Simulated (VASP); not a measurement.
# TeAs (I4/mmm) in VASP: a series of runs, part 2 of 2

VASP 6.6.1. The steps go on from the part before.

### Step 3. Single point, PBEsol (strain -0.0375 x Voigt [0, 1, 0, 0, 0, 0])

Contents of INCAR:

```
PREC = Accurate ; ENCUT = 520
EDIFF = 1E-7 ; ISMEAR = 0
SIGMA = 0.15 ; LREAL = False
LASPH = True ; NELM = 80
ALGO = Normal ; ISIF = 2
LWAVE = False ; LCHARG = False
GGA = PS ; NBANDS = 12
```

Contents of KPOINTS:

```
Automatic mesh
0
Gamma
  14 14 14
```

Contents of POSCAR:

```
TeAs
1.0
    0.0000000000      2.8563794875      2.9676670000
    2.9676670000      0.0000000000      2.9676670000
    2.9676670000      2.8563794875      0.0000000000
Te As
1 1
Direct
    0.5000000000      0.5000000000      0.5000000000
    0.0000000000      0.0000000000      0.0000000000
```

Potentials or basis: VASP PAW PBE potentials, release 64 (Te, As).

The run is started by

```sh
$ cat potpaw_PBE.64/Te/POTCAR potpaw_PBE.64/As/POTCAR > POTCAR
$ mpirun -np 1 vasp_std > vasp.out
```

OUTCAR:

```text
PREC = Accurate
   ENCUT = 520
   EDIFF = 1E-7
   ISMEAR = 0
   LREAL = False
   LASPH = True
   NELM = 80
   ISIF = 2
   GGA = PS

 ion  position               nearest neighbor table
   1  0.500  0.500  0.500-   2 2.86   2 2.86   2 2.97   2 2.97   2 2.97   2 2.97
   2  0.000  0.000  0.000-   1 2.86   1 2.86   1 2.97   1 2.97   1 2.97   1 2.97

  LATTYP: Found a body centered tetragonal cell.
 ALAT       =     4.1969149200
 C/A-ratio  =     1.3611805538

  Lattice vectors:

 A1 = (   0.0000000000,  -2.8563794875,   2.9676670000)
 A2 = (   0.0000000000,  -2.8563794875,  -2.9676670000)
 A3 = (   2.9676670000,   2.8563794875,   0.0000000000)

Analysis of symmetry for initial positions (statically):
=====================================================================
 Subroutine PRICEL returns:
 Original cell was already a primitive cell.

 Routine SETGRP: Setting up the symmetry group for a
 body centered tetragonal supercell.

 Subroutine GETGRP returns: Found 16 space group operations
 (whereof 16 operations were pure point group operations)
 out of a pool of 16 trial point group operations.

The static configuration has the point symmetry D_4h.

Analysis of symmetry for dynamics (positions and initial velocities):
=====================================================================
 Subroutine PRICEL returns:
 Original cell was already a primitive cell.

 Routine SETGRP: Setting up the symmetry group for a
 body centered tetragonal supercell.

 Subroutine GETGRP returns: Found 16 space group operations
 (whereof 16 operations were pure point group operations)
 out of a pool of 16 trial point group operations.

The dynamic configuration has the point symmetry D_4h.

 Subroutine INISYM returns: Found 16 space group operations
 (whereof 16 operations are pure point group operations),
 and found     1 'primitive' translations

----------------------------------------------------------------------------------------

                                     Primitive cell

  volume of cell :      50.3125

  direct lattice vectors                    reciprocal lattice vectors
     0.000000000  2.856379487  2.967667000    -0.168482515  0.175046769  0.168482515
     2.967667000  0.000000000  2.967667000     0.168482515 -0.175046769  0.168482515
     2.967667000  2.856379487  0.000000000     0.168482515  0.175046769 -0.168482515

  length of vectors
     4.118974533  4.196914920  4.118974533     0.295658734  0.295658734  0.295658734

  position of ions in fractional coordinates (direct lattice)
     0.500000000  0.500000000  0.500000000
     0.000000000  0.000000000  0.000000000

  ion indices of the primitive-cell ions
   primitive index   ion index
                 1           1
                 2           2

----------------------------------------------------------------------------------------

 KPOINTS: Automatic mesh

Automatic generation of k-mesh.
 Grid dimensions read from file:
 generate k-points for:   14   14   14

 Generating k-lattice:

  Cartesian coordinates                     Fractional coordinates (reciprocal lattice)
    -0.012034465  0.012503341  0.012034465     0.071428571  0.000000000  0.000000000
[... 39 lines left out ...]
  0.285714  0.142857  0.000000     16.000000
 [... further k-points ...]
   k-points           NKPTS =    244   k-points in BZ     NKDIM =    244   number of bands    NBANDS=     12
   number of dos      NEDOS =    301   number of ions     NIONS =      2
   total plane-waves  NPLWV =  32768
   dimension x,y,z NGX =    32 NGY =   32 NGZ =   32
   dimension x,y,z NGXF=    64 NGYF=   64 NGZF=   64
   ions per type =               1   1
   NGX,Y,Z   is equivalent  to a cutoff of  12.92, 12.68, 12.92 a.u.
   NGXF,Y,Z  is equivalent  to a cutoff of  25.83, 25.35, 25.83 a.u.
 SYSTEM =  unknown system
   PREC   = accura    normal or accurate (medium, high low for compatibility)
   ISTART =      0    job   : 0-new  1-cont  2-samecut
   ICHARG =      2    charge: 1-file 2-atom 10-const
   ISPIN  =      1    spin polarized calculation?
   LNONCOLLINEAR =      F non collinear calculations
   LSORBIT =      F    spin-orbit coupling
   LASPH  =      T    aspherical Exc in radial PAW
   ENCUT  =  520.0 eV  38.22 Ry    6.18 a.u.   7.66  7.80  7.66*2*pi/ulx,y,z
   NELM   =     80;   NELMIN=  2; NELMDL= -5     # of ELM steps
   EDIFF  = 0.1E-06   stopping-criterion for ELM
   LREAL  =      F    real-space projection
   EDIFFG = 0.1E-05   stopping-criterion for IOM
   NSW    =      0    number of steps for IOM
   IBRION =     -1    ionic relax: 0-MD 1-quasi-New 2-CG
   NFREE  =      0    steps in history (QN), initial steepest desc. (CG)
   ISIF   =      2    stress and relaxation
   ISYM   =      2    0-nonsym 1-usesym 2-fastsym
   POTIM  = 0.5000    time-step for ionic-motion
   TEBEG  =    0.0;   TEEND  =   0.0 temperature during run
   PSTRESS=    0.0 pullay stress
   NELECT =      11.0000    total number of electrons
   NUPDOWN=      -1.0000    fix difference up-down
   EMIN   =  10.00;   EMAX   =-10.00  energy-range for DOS
   EFERMI =   0.00;   METHOD = LEGACY
   ISMEAR =     0;   SIGMA  =   0.15  broadening in eV -4-tet -1-fermi 0-gaus
   EFERMI_NEDOS =   21; number of points for ismear=-14 and -15
   IALGO  =     38    algorithm
   IMIX   =      4    mixing-type and parameters
     AMIX     =   0.40;   BMIX     =  1.00
     AMIX_MAG =   1.60;   BMIX_MAG =  1.00
  volume/ion in A,a.u.               =      25.16       169.76
  Fermi-wavevector in a.u.,A,eV,Ry     =   0.986235  1.863713 13.233830  0.972659
  Thomas-Fermi vector in A             =   2.117601
   LORBIT       =      0    0 simple, 1 ext, 2 COOP (PROOUT), +10 PAW based schemes
   GGA     = PS    functional components
   LHFCALC =     F    Hartree Fock is set to
   AEXX    =    0.0000 exact exchange contribution
   IVDW    =     0    specifies the selected vdW correction
   LEPSILON=     F    determine dielectric tensor
   LRPA    =     F    only Hartree local field effects (RPA)
 non-spin polarized calculation
 Gauss-broadening in eV      SIGMA  =   0.15
  energy-cutoff  :      520.00
  volume of cell :       50.31
 maximum number of plane-waves:      1387
   NGX = 15   NGY = 15   NGZ = 15

 number of electron      11.0000000 magnetization

 Free energy of the ion-electron system (eV)
  ---------------------------------------------------
  ext. energy  EPLUGINS =         0.00000000
  ---------------------------------------------------
  free energy    TOTEN  =        -8.48757798 eV

  energy without entropy =       -8.47836154  energy(sigma->0) =       -8.48296976

 E-fermi :   6.7116     XC(G=0): -10.0799

 val. band max:        6.7083426591   @ k =  -0.3571   0.0000   0.1429
 cond. band min:       6.7283126873   @ k =   0.2143   0.5000   0.0714
 fundamental gap:      0.0199700282
 Fermi energy:         6.7115627330

 k-point     1 :       0.0000    0.0000    0.0000
  band No.  band energies     occupation
      1      -7.7953      2.00000
      2      -0.0859      2.00000
      3       3.6548      2.00000
      4       4.3009      2.00000
      5       4.3009      2.00000
      6       8.7893      0.00000
      7       8.7893      0.00000
      8       9.9081      0.00000
      9      11.4637      0.00000
     10      11.4637      0.00000
     11      11.8330      0.00000
     12      13.4852      0.00000
[... 331 lines left out ...]
 k-point    24 :       0.2857    0.1429    0.0000
  band No.  band energies     occupation
      1      -6.9930      2.00000
      2      -1.9458      2.00000
      3       3.1492      2.00000
      4       3.6358      2.00000
      5       4.5095      2.00000
      6       6.8919      0.08901
      7       8.5491      0.00000
      8       9.5225      0.00000
      9      10.5468      0.00000
     10      13.8036      0.00000
     11      14.1532      0.00000
     12      15.3258      0.00000

 [... further k-points ...]

------------------------ aborting loop because EDIFF is reached ----------------------------------------

  FORCE on cell =-STRESS in cart. coord.  units (eV):
  Direction    XX          YY          ZZ          XY          YZ          ZX
  --------------------------------------------------------------------------------------
  -------------------------------------------------------------------------------------
  Total       -0.5744399      0.9252682     -0.5744399      0.0000000     -0.0000000      0.0000000
  in kB      -18.2927476     29.4646975    -18.2927476      0.0000000     -0.0000000      0.0000000
  external PRESSURE =      -2.3735992 kB  Pullay stress =       0.0000000 kB

 VOLUME and BASIS-vectors are now :
 -----------------------------------------------------------------------------
  energy-cutoff  :      520.00
  volume of cell :       50.31
      direct lattice vectors                 reciprocal lattice vectors
     0.000000000  2.856379487  2.967667000    -0.168482515  0.175046769  0.168482515
     2.967667000  0.000000000  2.967667000     0.168482515 -0.175046769  0.168482515
     2.967667000  2.856379487  0.000000000     0.168482515  0.175046769 -0.168482515

 POSITION                                       TOTAL-FORCE (eV/Angst)
 -----------------------------------------------------------------------------------
      2.96767      2.85638      2.96767        -0.000000      0.000000      0.000000
      0.00000      0.00000      0.00000         0.000000     -0.000000      0.000000
 -----------------------------------------------------------------------------------
    total drift:                                0.000000     -0.000000     -0.000000

  FREE ENERGIE OF THE ION-ELECTRON SYSTEM (eV)
  ---------------------------------------------------
  free  energy   TOTEN  =        -8.4875779819 eV

  energy  without entropy=       -8.4783615359  energy(sigma->0) =       -8.48296976
```

stdout:

```text
POSCAR found type information on POSCAR TeAs
 POSCAR found :  2 types and       2 ions
 scaLAPACK will be used
 -----------------------------------------------------------------------------
|                                                                             |
|                                                                             |
|     You enforced a specific xc type in the INCAR file but a different       |
|     I HOPE YOU KNOW WHAT YOU ARE DOING!                                     |
|                                                                             |
 -----------------------------------------------------------------------------

 LDA part: xc-table for (Slater+PW92), standard interpolation
 POSCAR, INCAR and KPOINTS ok, starting setup
 FFT: planning ... GRIDC
 FFT: planning ... GRID_SOFT
 FFT: planning ... GRID
 WAVECAR not read
 entering main loop
```

Run time: 48 s. Hardware: 1 thread of Intel Xeon 6975P-C (Granite Rapids), shared host; peak memory 0.3 GiB.

What came out:

```yaml
Free_energy: -8.4876 eV
Pressure: -0.2 GPa
Band_gap_on_the_k_mesh: zero (an odd number of electrons rules out a gap without spin polarisation)
```

Stress tensor (GPa, compression positive):
```
-1.83  0.00  0.00
 0.00  2.95  0.00
 0.00  0.00 -1.83
```

Caveat: the cell differs from its parent crystal (strain -0.0375 x Voigt [0, 1, 0, 0, 0, 0]); the PAW data sets were made with another functional, which shifts forces and pressure a little; spin-orbit coupling is left out, which moves the levels of the heavy elements.

### Step 4. Single point, PBEsol (strain +0.0750 x Voigt [0, 1, 0, 0, 0, 0])

Contents of INCAR:

```
SYSTEM = TeAs
PREC = Accurate
ENCUT = 520
EDIFF = 1E-6
ISMEAR = 0
SIGMA = 0.15
LREAL = .False.
LASPH = .True.
NELM = 100
ALGO = Normal
ISIF = 2
LWAVE = .False.
LCHARG = .False.
GGA = PS
NBANDS = 12
```

Contents of KPOINTS:

```
regular mesh
0
Gamma
  14 14 14
  0 0 0
```

Contents of POSCAR:

```
TeAs
1.0
    0.0000000000      3.1902420250      2.9676670000
    2.9676670000      0.0000000000      2.9676670000
    2.9676670000      3.1902420250      0.0000000000
Te As
1 1
Direct
    0.5000000000      0.5000000000      0.5000000000
    0.0000000000      0.0000000000      0.0000000000
```

The run is started by

```sh
$ cat potpaw_PBE.64/Te/POTCAR potpaw_PBE.64/As/POTCAR > POTCAR
$ mpirun -np 1 vasp_std > vasp.out
```

Run time: 44 s. Hardware: 1 thread of Intel Xeon 6975P-C (Granite Rapids), shared host; peak memory 0.31 GiB.

The run converged. Its results:

* Free energy: -8.3273 eV
* Pressure: -5.9 GPa
* Band gap on the k mesh: zero (an odd number of electrons rules out a gap without spin polarisation)

Stress tensor (GPa, compression positive):
```
-4.29  0.00  0.00
 0.00 -9.12  0.00
 0.00  0.00 -4.29
```

Levels at points of the mesh, in eV from the Fermi level:
```csv
k point,band 2,band 3,band 4,band 5,band 6,band 7,band 8,band 9
"(0.00, 0.00, 0.00)",-7.26,-2.66,-2.66,-1.59,1.08,2.82,2.82,4.73
"(0.50, 0.00, 0.00)",-10.94,-1.67,-1.41,-1.12,-1.10,-0.95,-0.44,8.15
"(0.50, 0.50, 0.00)",-9.68,-5.96,-4.53,-3.54,2.49,2.84,4.55,5.60
"(0.50, 0.00, 0.50)",-8.86,-5.69,-3.93,-3.93,2.58,3.96,3.96,4.51
```

Caveat: the cell differs from its parent crystal (strain +0.0750 x Voigt [0, 1, 0, 0, 0, 0]); the cell stands under tension; the PAW data sets were made with another functional, which shifts forces and pressure a little; spin-orbit coupling is left out, which moves the levels of the heavy elements.

### Step 5. Single point, PBEsol (strain +0.1125 x Voigt [0, 1, 0, 0, 0, 0])

Contents of INCAR:

```
SYSTEM = TeAs
PREC = Accurate
ENCUT = 520
EDIFF = 1E-6
ISMEAR = 0
SIGMA = 0.15
LREAL = .FALSE.
LASPH = .TRUE.
NELM = 60
ALGO = Normal
ISIF = 2
LWAVE = .FALSE.
LCHARG = .FALSE.
GGA = PS
NBANDS = 12
```

Contents of KPOINTS:

```
Automatic mesh
0
G
  14 14 14
  0 0 0
```

Contents of POSCAR:

```
TeAs
1.0
    0.0000000000      3.3015295375      2.9676670000
    2.9676670000      0.0000000000      2.9676670000
    2.9676670000      3.3015295375      0.0000000000
Te As
1 1
Direct
    0.5000000000      0.5000000000      0.5000000000
    0.0000000000      0.0000000000      0.0000000000
```

The run is started by

```sh
$ cat potpaw_PBE.64/Te/POTCAR potpaw_PBE.64/As/POTCAR > POTCAR
$ mpirun -np 1 vasp_std > vasp.out
```

Wall time 56 s (1 thread of Intel Xeon 6975P-C (Granite Rapids), shared host); peak memory 0.34 GiB.

Results (log left out):

| Property | Result |
| --- | --- |
| Free energy | -8.2075 eV |
| Pressure | -6.7 GPa |
| Band gap on the k mesh | zero (an odd number of electrons rules out a gap without spin polarisation) |

Stress tensor (GPa, compression positive):
```
 -4.91   0.00   0.00
  0.00 -10.27   0.00
  0.00   0.00  -4.91
```

Levels at points of the mesh, in eV from the Fermi level:
| k point | band 2 | band 3 | band 4 | band 5 | band 6 | band 7 | band 8 | band 9 |
| --- | --- | --- | --- | --- | --- | --- | --- | --- |
| (0.00, 0.00, 0.00) | -7.34 | -2.70 | -2.70 | -1.19 | 0.60 | 3.00 | 3.00 | 4.65 |
| (0.50, 0.00, 0.00) | -10.82 | -1.66 | -1.30 | -1.07 | -1.01 | -0.86 | -0.36 | 8.07 |
| (0.50, 0.50, 0.00) | -9.75 | -5.77 | -4.58 | -3.16 | 2.37 | 2.66 | 4.74 | 5.56 |
| (0.50, 0.00, 0.50) | -8.62 | -5.36 | -3.74 | -3.74 | 2.78 | 3.92 | 3.92 | 4.05 |

Caveat: the cell differs from its parent crystal (strain +0.1125 x Voigt [0, 1, 0, 0, 0, 0]); the cell stands under tension; the PAW data sets were made with another functional, which shifts forces and pressure a little; spin-orbit coupling is left out, which moves the levels of the heavy elements.

### Step 6. The runs side by side

```tsv
cell	gap on the mesh (eV)	pressure (GPa)
a = 4.043, b = 4.197 Å, angles 58.7, 62.5, 58.7°, 2 atoms	none	3.6
a = 4.119, b = 4.197 Å, angles 59.4, 61.3, 59.4°, 2 atoms	none	-0.2
a = 4.357, b = 4.197 Å, angles 61.2, 57.6, 61.2°, 2 atoms	none	-5.9
a = 4.439, b = 4.197 Å, angles 61.8, 56.4, 61.8°, 2 atoms	none	-6.7
```

Alike in all rows: task single point; level PBEsol; potentials or basis VASP PAW PBE potentials, release 64 (Te, As); no spin polarisation; k mesh 14 × 14 × 14; cutoff (eV) 520; smearing gaussian 0.15 eV.

Caveats: the PAW data sets were made with another functional, which shifts forces and pressure a little; spin-orbit coupling is left out, which moves the levels of the heavy elements; the cell stands under tension (at least some runs); the cell stands under pressure (at least some runs).

Total energies depend on the potentials used, so only differences within one code and one set of settings carry meaning.
